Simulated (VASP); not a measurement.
# In2Ni3S2: cell size against the level of theory

Aim: relax In2Ni3S2 at several levels and hold each cell against experiment. The levels: LDA, PBEsol, r2SCAN, r2SCAN + rVV10, BLYP + D3(BJ), optB88-vdW and SCAN. The start is a computed cell from the Materials Project.

Method: LDA, spin-polarised from a ferromagnetic start; plane waves and PAW (In_d, Ni, S), in the first sound run; inputs show where later runs differ, in VASP 6.6.1.

**Measured values to reproduce.**

For Ni3In2S2, shandite (Bridgman-type melt-grown crystal, 300 K), “Quantum Linear Magnetoresistance and Fermi Liquid Behavior in Kagome Metal Ni3In2S2” (2024, arxiv:2402.10096) gives, by X-ray diffraction, refined: lattice constant a (a = b, hexagonal setting) 5.37 Å [room-temperature value]; lattice constant c (c, hexagonal setting) 13.53 Å [room-temperature value].

Report form: the programs' logs are mostly left out.

### Step 1. Starting point

Before any relaxation, the start is as follows. It takes space group R-3m (No. 166, trigonal). Conventional cell: a = 5.378 Å, b = 5.378 Å, c = 13.482 Å, α = 90.00°, β = 90.00°, γ = 120.00°. Nearest to In lie 6 Ni at 2.69 Å and 2 S at 3.01 Å. Nearest to In lie 6 Ni at 2.73 Å and 6 S at 3.20 Å. Nearest to Ni lie 2 S at 2.15 Å. Nearest to S lie 3 Ni at 2.15 Å and 4 In at 3.01 to 3.20 Å. Farther neighbours and most contacts between anions are not listed.

As a file:

```cif
data_structure
_symmetry_space_group_name_H-M 'R-3m:H'
_symmetry_Int_Tables_number 166
_cell_length_a 5.3777
_cell_length_b 5.3777
_cell_length_c 13.4821
_cell_angle_alpha 90.000
_cell_angle_beta 90.000
_cell_angle_gamma 120.000
_cell_volume 337.66
loop_
_atom_site_label
_atom_site_type_symbol
_atom_site_symmetry_multiplicity
_atom_site_Wyckoff_symbol
_atom_site_fract_x
_atom_site_fract_y
_atom_site_fract_z
_atom_site_occupancy
In1 In 3 b 0.66667 0.33333 0.83333 1
In2 In 3 a 0.00000 0.00000 0.00000 1
Ni1 Ni 9 d 0.66667 0.83333 0.83333 1
S1 S 6 c 0.00000 0.00000 0.72308 1
```

### Step 2. Relaxation with LDA

Properties are meant for the cell that this level of theory prefers, so cell and atoms are relaxed first (ISIF = 3) until forces and stress are small; EDIFFG sets the threshold. LDA, the lowest rung, knows the local density alone.

Input file INCAR:

```
SYSTEM = In2Ni3S2
PREC = Accurate
ENCUT = 520
EDIFF = 1E-06
NELM = 100
ISMEAR = -1
SIGMA = 0.05
LREAL = .FALSE.
ALGO = Normal
GGA = CA
NBANDS = 47
ISPIN = 2
MAGMOM = 0 0 1 1 1 0 0
LASPH = .TRUE.
LMAXMIX = 4
LORBIT = 11
LWAVE = .FALSE.
LCHARG = .FALSE.
KPAR = 8
IBRION = 2
NSW = 60
ISIF = 3
EDIFFG = -0.01
```

Input file POSCAR:

```
In2Ni3S2
1.0
    2.6888421947      1.5524037649      4.4940345138
   -2.6888421947      1.5524037649      4.4940345138
    0.0000000000     -3.1048075299      4.4940345138
In Ni S
2 3 2
Direct
    0.5000000000      0.5000000000      0.5000000000
    0.0000000000      0.0000000000      0.0000000000
    0.5000000000      0.0000000000      0.0000000000
    0.0000000000      0.5000000000      0.0000000000
    0.0000000000      0.0000000000      0.5000000000
    0.7230808100      0.7230808100      0.7230808100
    0.2769191900      0.2769191900      0.2769191900
```

Input file KPOINTS:

```
Automatic mesh
0
Gamma
6 6 6
0 0 0
```

PAW data sets: In_d, Ni and S (PBE family, release 64).

Launch:

```bash
> mpirun -np 8 vasp_std
```

Elapsed: 3.5 min, on 8 MPI ranks of AMD EPYC 9R45, shared host; peak memory 3.3 GiB; 26 min of CPU time.

The moments of the start collapse, so the state is non-magnetic; other starts or orders were not tried. The PAW data sets were made with PBE, though LDA sets exist; this is a small mismatch. The run keeps the 12 symmetry operations of its start, so it cannot find a distortion of lower symmetry.

Step by step:

| step | energy less that of the first step (eV) | largest force (eV/Å) | pressure (GPa) | volume (Å³) |
| --- | --- | --- | --- | --- |
| 1 | 0.0000 | 0.2226 | -5.57 | 112.55 |
| 2 | -0.0179 | 1.2644 | 5.47 | 103.69 |
| 3 | -0.0896 | 0.5201 | -0.25 | 107.72 |
| 4 | -0.1077 | 0.2245 | -0.11 | 106.75 |
| 5 | -0.1114 | 0.0048 | 0.06 | 106.03 |
| 6 | -0.1114 | 0.0163 | 0.07 | 106.07 |
| 7 | -0.1114 | 0.0258 | 0.02 | 106.10 |
| 8 | -0.1116 | 0.0112 | 0.04 | 106.15 |
| 9 | -0.1116 | 0.0041 | -0.04 | 106.19 |

| conventional cell, symmetrised | before | after | change |
| --- | --- | --- | --- |
| a (Å) | 5.378 | 5.270 | -2.0 % |
| b (Å) | 5.378 | 5.270 | -2.0 % |
| c (Å) | 13.482 | 13.247 | -1.7 % |
| volume (Å³/atom) | 16.08 | 15.17 | -5.7 % |

The atoms that moved most (Å, as changes of fractional coordinates times the final cell):

| atom | dx | dy | dz | length |
| --- | --- | --- | --- | --- |
| S7 | 0.000 | 0.000 | 0.033 | 0.033 |
| S6 | 0.000 | 0.000 | -0.033 | 0.033 |

Final coordinates:

```xyz
7
Lattice="2.6349 1.5212 4.4156 -2.6349 1.5212 4.4156 0.0000 -3.0425 4.4156" Properties=species:S:1:pos:R:3 pbc="T T T"
In    0.0000    0.0000    6.6234
In    0.0000    0.0000    0.0000
Ni    1.3174    0.7606    2.2078
Ni   -1.3174    0.7606    2.2078
Ni    0.0000   -1.5212    2.2078
S     0.0000    0.0000    9.5456
S     0.0000    0.0000    3.7011
```

Numbers from this step:

```
electrons                       : 68
bands                           : 47
irreducible k-points            : 32
symmetry operations             : 12
free energy (TOTEN)             : -39.22 eV
energy at zero smearing         : -39.21 eV
Fermi energy                    : 8.984 eV
pressure                        : -0.04160 GPa
metallic                        : yes
SCF cycles over all ionic steps : 83
```

The spin moment in the PAW sphere vanishes on all atoms.

It ends with a largest force of 0.004 eV/Å and a pressure of -0.04 GPa. The conventional cell has a = 5.270 and c = 13.247 Å.

### Step 3. Relaxation with PBEsol

This step: PBEsol, spin-polarised from a ferromagnetic start; plane waves and PAW (In_d, Ni, S) (VASP 6.6.1).

PBEsol restores the gradient expansion of exchange and is tuned for the cells of solids.

INCAR: that of step 2 with these lines changed.

```diff
@@ -9,3 +9,3 @@
 ALGO = Normal
-GGA = CA
+GGA = PS
 NBANDS = 47
```

POSCAR is that of step 2.

KPOINTS is that of step 2.

Launch:

```bash
> mpirun -np 8 vasp_std
```

Elapsed: 3.4 min, on 8 MPI ranks; peak memory 3.9 GiB.

The PAW data sets were made with PBE, which is usual practice but a small mismatch for other functionals.

Step by step:

| step | energy less that of the first step (eV) | largest force (eV/Å) | pressure (GPa) | volume (Å³) |
| --- | --- | --- | --- | --- |
| 1 | 0.0000 | 0.0326 | -2.30 | 112.55 |
| 2 | -0.0113 | 0.4778 | 1.42 | 108.84 |
| 3 | -0.0174 | 0.3076 | 0.10 | 110.21 |
| 4 | -0.0236 | 0.1145 | 0.05 | 109.68 |
| 5 | -0.0245 | 0.0257 | 0.05 | 109.43 |
| 6 | -0.0245 | 0.0143 | 0.07 | 109.40 |
| 7 | -0.0245 | 0.0193 | 0.00 | 109.41 |
| 8 | -0.0246 | 0.0123 | -0.02 | 109.43 |
| 9 | -0.0246 | 0.0054 | -0.05 | 109.44 |

| conventional cell, symmetrised | before | after | change |
| --- | --- | --- | --- |
| a (Å) | 5.378 | 5.321 | -1.1 % |
| b (Å) | 5.378 | 5.321 | -1.1 % |
| c (Å) | 13.482 | 13.390 | -0.7 % |
| volume (Å³/atom) | 16.08 | 15.63 | -2.8 % |

The atoms that moved most (Å, as changes of fractional coordinates times the final cell):

| atom | dx | dy | dz | length |
| --- | --- | --- | --- | --- |
| S7 | 0.000 | 0.000 | 0.023 | 0.023 |
| S6 | 0.000 | 0.000 | -0.023 | 0.023 |

Final coordinates:

```
In Ni S
1.0
     2.66046    1.53601    4.46334
    -2.66046    1.53601    4.46334
     0.00000   -3.07203    4.46334
In Ni S
2 3 2
Direct
  0.50000 0.50000 0.50000
  0.00000 0.00000 0.00000
  0.50000 0.00000 0.00000
  0.00000 0.50000 0.00000
  0.00000 0.00000 0.50000
  0.72136 0.72136 0.72136
  0.27864 0.27864 0.27864
```

This step gave:

```yaml
free_energy_toten: -36.49 eV
energy_at_zero_smearing: -36.47 eV
fermi_energy: 8.761 eV
pressure: -0.04847 GPa
scf_cycles_over_all_ionic_steps: 75
```

It ends at 15.63 Å³/atom, -2.8 % from the start, with -0.05 GPa left. The conventional cell has a = 5.321 and c = 13.390 Å.

### Step 4. Relaxation with r2SCAN

This step: r2SCAN, spin-polarised from a ferromagnetic start; plane waves and PAW (In_d, Ni, S) (VASP 6.6.1).

r2SCAN adds the kinetic-energy density, costs more than a GGA and is run with LASPH.

INCAR: that of step 3 with these lines changed.

```diff
@@ -9,3 +9,4 @@
 ALGO = Normal
-GGA = PS
+METAGGA = R2SCAN
+LASPH = .TRUE.
 NBANDS = 47
@@ -13,3 +14,2 @@
 MAGMOM = 0 0 1 1 1 0 0
-LASPH = .TRUE.
 LMAXMIX = 4
```

POSCAR is that of step 3.

KPOINTS is that of step 3.

Launch:

```bash
> mpirun -np 8 vasp_std
```

Run time: 7.2 min. Hardware: 8 MPI ranks; peak memory 4.2 GiB.

Little changed from the start: no atom moved by 0.005 Å and no cell edge by 0.1 %.

It ends at 16.09 Å³/atom, +0.1 % from the start, with 0.00 GPa left. The conventional cell has a = 5.379 and c = 13.487 Å.

### Step 5. Relaxation with r2SCAN + rVV10

This step: r2SCAN with rVV10, spin-polarised from a ferromagnetic start; plane waves and PAW (In_d, Ni, S) (VASP 6.6.1).

LUSE_VDW switches on a nonlocal correlation term for dispersion.

INCAR: that of step 4 with these lines changed.

```diff
@@ -10,2 +10,6 @@
 METAGGA = R2SCAN
+LUSE_VDW = .TRUE.
+IVDW_NL = 2
+BPARAM = 11.95
+CPARAM = 0.0093
 LASPH = .TRUE.
```

POSCAR is that of step 4.

KPOINTS is that of step 4.

Launch:

```bash
> mpirun -np 8 vasp_std
```

Elapsed: 15 min, on 8 MPI ranks; peak memory 6.4 GiB.

Step by step:

| step | energy less that of the first step (eV) | largest force (eV/Å) | pressure (GPa) | volume (Å³) |
| --- | --- | --- | --- | --- |
| 1 | 0.0000 | 0.0483 | -1.12 | 112.55 |
| 2 | -0.0033 | 0.2283 | 0.70 | 110.73 |
| 3 | -0.0044 | 0.1684 | 0.04 | 111.33 |
| 4 | -0.0061 | 0.0505 | 0.03 | 111.08 |
| 5 | -0.0063 | 0.0044 | 0.00 | 110.95 |

| conventional cell, symmetrised | before | after | change |
| --- | --- | --- | --- |
| a (Å) | 5.378 | 5.348 | -0.5 % |
| b (Å) | 5.378 | 5.348 | -0.5 % |
| c (Å) | 13.482 | 13.437 | -0.3 % |
| volume (Å³/atom) | 16.08 | 15.85 | -1.4 % |

The atoms that moved most (Å, as changes of fractional coordinates times the final cell):

| atom | dx | dy | dz | length |
| --- | --- | --- | --- | --- |
| S7 | 0.000 | 0.000 | 0.013 | 0.013 |
| S6 | 0.000 | 0.000 | -0.013 | 0.013 |

The relaxed structure:

```
In Ni S
1.0
     2.67411    1.54390    4.47911
    -2.67411    1.54390    4.47911
     0.00000   -3.08780    4.47911
In Ni S
2 3 2
Direct
  0.50000 0.50000 0.50000
  0.00000 0.00000 0.00000
  0.50000 0.00000 0.00000
  0.00000 0.50000 0.00000
  0.00000 0.00000 0.50000
  0.72209 0.72209 0.72209
  0.27791 0.27791 0.27791
```

It ends at 15.85 Å³/atom, -1.4 % from the start, with 0.00 GPa left. The conventional cell has a = 5.348 and c = 13.437 Å. Against plain r2SCAN, the dispersion term moves a by -0.6 % and c by -0.4 %.

### Step 6. Relaxation with BLYP + D3(BJ)

This step: BLYP with D3(BJ), spin-polarised from a ferromagnetic start; plane waves and PAW (In_d, Ni, S) (VASP 6.6.1).

BLYP comes from molecular chemistry and underbinds dense solids. A dispersion term adds the long-range attraction that semilocal functionals lack. D3 with Becke-Johnson damping keeps a finite attraction at short range.

Input file INCAR:

```
SYSTEM = In2Ni3S2
PREC = Accurate
ENCUT = 520
EDIFF = 1E-06
NELM = 100
ISMEAR = -1
SIGMA = 0.05
LREAL = .FALSE.
ALGO = Normal
GGA = B5
ALDAX = 1
AGGAX = 1
AGGAC = 1
ALDAC = 0
IVDW = 12
VDW_S6 = 1
VDW_S8 = 2.6996
VDW_A1 = 0.4298
VDW_A2 = 4.2359
NBANDS = 47
ISPIN = 2
MAGMOM = 0 0 1 1 1 0 0
LASPH = .TRUE.
LMAXMIX = 4
LORBIT = 11
LWAVE = .FALSE.
LCHARG = .FALSE.
KPAR = 8
IBRION = 2
NSW = 60
ISIF = 3
EDIFFG = -0.01
```

POSCAR is that of step 5.

KPOINTS is that of step 5.

Launch:

```bash
> mpirun -np 8 vasp_std
```

The job ended after 4 min (8 MPI ranks; peak memory 4 GiB).

It ends at 16.24 Å³/atom, +1.0 % from the start, with 0.02 GPa left. The conventional cell has a = 5.439 and c = 13.314 Å.

### Step 7. Relaxation with optB88-vdW

This step: optB88-vdW, spin-polarised from a ferromagnetic start; plane waves and PAW (In_d, Ni, S) (VASP 6.6.1).

optB88-vdW pairs nonlocal correlation with a B88-type exchange refitted to the binding of molecular dimers.

Input file INCAR:

```
SYSTEM = In2Ni3S2
PREC = Accurate
ENCUT = 520
EDIFF = 1E-06
NELM = 100
ISMEAR = -1
SIGMA = 0.05
LREAL = .FALSE.
ALGO = Normal
GGA = BO
AGGAC = 0
LUSE_VDW = .TRUE.
PARAM1 = 0.1833333333
PARAM2 = 0.22
LASPH = .TRUE.
NBANDS = 47
ISPIN = 2
MAGMOM = 0 0 1 1 1 0 0
LMAXMIX = 4
LORBIT = 11
LWAVE = .FALSE.
LCHARG = .FALSE.
KPAR = 8
IBRION = 2
NSW = 60
ISIF = 3
EDIFFG = -0.01
```

POSCAR is that of step 6.

KPOINTS is that of step 6.

Launch:

```bash
> mpirun -np 8 vasp_std
```

The job ended after 12 min (8 MPI ranks; peak memory 7.2 GiB; 1.6 h of CPU time).

It ends at 16.61 Å³/atom, +3.3 % from the start, with -0.06 GPa left. The conventional cell has a = 5.446 and c = 13.574 Å.

### Step 8. Relaxation with SCAN

This step: SCAN, spin-polarised from a ferromagnetic start; plane waves and PAW (In_d, Ni, S) (VASP 6.6.1).

SCAN adds the kinetic-energy density; it is numerically more delicate than r2SCAN.

INCAR: that of step 7 with these lines changed.

```diff
@@ -9,7 +9,3 @@
 ALGO = Normal
-GGA = BO
-AGGAC = 0
-LUSE_VDW = .TRUE.
-PARAM1 = 0.1833333333
-PARAM2 = 0.22
+METAGGA = SCAN
 LASPH = .TRUE.
```

POSCAR is that of step 7.

KPOINTS is that of step 7.

Launch:

```bash
> mpirun -np 8 vasp_std
```

Wall time 16 min (8 MPI ranks); peak memory 4.2 GiB.

It ends at 15.87 Å³/atom, -1.3 % from the start, with 0.00 GPa left. The conventional cell has a = 5.345 and c = 13.471 Å.

### Step 9. The cells as a table

This step: relaxed cells at several levels; plane waves and PAW (VASP 6.6.1).

This step runs nothing: it gathers the runs above.

Lengths are those of the conventional cell; cost is the wall time of each run, as given at its step, times its ranks, without the set-up around it. Results by level, by row:

| level | volume (Å³/atom) | change from the start (%) | a (Å) | c (Å) | largest site moment (μB) | cost (core minutes) |
| --- | --- | --- | --- | --- | --- | --- |
| LDA | 15.17 | -5.7 | 5.27 | 13.25 | 0 | 28.3 |
| PBEsol | 15.63 | -2.8 | 5.321 | 13.39 | 0 | 27.5 |
| r2SCAN | 16.09 | 0.1 | 5.379 | 13.49 | 0.004 | 58 |
| r2SCAN + rVV10 | 15.85 | -1.4 | 5.348 | 13.44 | 0 | 119 |
| BLYP + D3(BJ) | 16.24 | 1 | 5.439 | 13.31 | 0 | 32.4 |
| optB88-vdW | 16.61 | 3.3 | 5.446 | 13.57 | 0 | 98.3 |
| SCAN | 15.87 | -1.3 | 5.345 | 13.47 | 0.01 | 130 |

### Step 10. Results

```yaml
volume_lda: 15.17 Å³/atom
volume_pbesol: 15.63 Å³/atom
volume_r2scan: 16.09 Å³/atom
volume_r2scan_rvv10: 15.85 Å³/atom
volume_blyp_d3_bj: 16.24 Å³/atom
volume_optb88_vdw: 16.61 Å³/atom
volume_scan: 15.87 Å³/atom
```

**Reading.** For In2Ni3S2 the levels give volumes between 15.17 Å³/atom (LDA) and 16.61 Å³/atom (optB88-vdW), a spread of 9.5 %, while the cost of the finished runs spans a factor of 4.7. Within 1 % of experiment on every length: r2SCAN, r2SCAN + rVV10 and SCAN. The nearest is r2SCAN. Thermal and zero-point expansion, often some tenths of a per cent in length, bear on this order: with the measured lengths lowered by an assumed 0.4 % the nearest becomes SCAN. The costs hold the number of ionic steps as well as the price of the functional. All runs lost the moments they were started with, so they describe a non-magnetic state; an order that doesn't fit this cell would change the volume. Adding rVV10 to r2SCAN changes the volume by -1.5 % (a by -0.6 % and c by -0.4 %). Within 0.02 Å all end in space group R-3m; the runs can't lower the symmetry of the start. Only the typed magnetic starts were tried, so the magnetic ground state may differ and with it the other results. Each is a single relaxation on the plane waves of the start cell, so larger changes of volume carry a basis-set error that was not tested here.

Calculation against experiment:

```
              quantity  measured              LDA           PBEsol           r2SCAN   r2SCAN + rVV10    BLYP + D3(BJ)       optB88-vdW             SCAN
lattice constant a (Å)      5.37   5.270 (-1.9 %)   5.321 (-0.9 %)   5.379 (+0.2 %)   5.348 (-0.4 %)   5.439 (+1.3 %)   5.446 (+1.4 %)   5.345 (-0.5 %)
lattice constant c (Å)     13.53  13.247 (-2.1 %)  13.390 (-1.0 %)  13.487 (-0.3 %)  13.437 (-0.7 %)  13.314 (-1.6 %)  13.574 (+0.3 %)  13.471 (-0.4 %)
```

Measured values from arxiv:2402.10096 (2024).

**Verdict.** For the lattice constant a, of the levels listed nearest comes r2SCAN (+0.2 %) and farthest LDA (-1.9 %). For the lattice constant c, of the levels listed nearest comes r2SCAN (-0.3 %) and farthest LDA (-2.1 %). The magnetic state of these runs (no moments) need not be that of the sample, so the match is not graded. Zero-point motion and thermal expansion (measured at up to 300 K) are not in the computed lattice constants.

[Lines on the potential files, build, host, timing and source positions are cut from VASP's logs without a mark.]

[Logs are printed without paths, hosts, clocks, repeated set-up lines and the standing remarks that a program may print on its own settings, such as how far it seeks lower states.]

[Hosts, paths, dates, database ids (printed as entryN), source tags and the programs' standing remarks are cut or masked in the printed files.]

[A measured line is paired with the nearest computed mode of its activity, which favours agreement.]

[In band tables of VASP the shares of atoms and orbitals are scaled to a sum of 1 inside the atoms' spheres.]
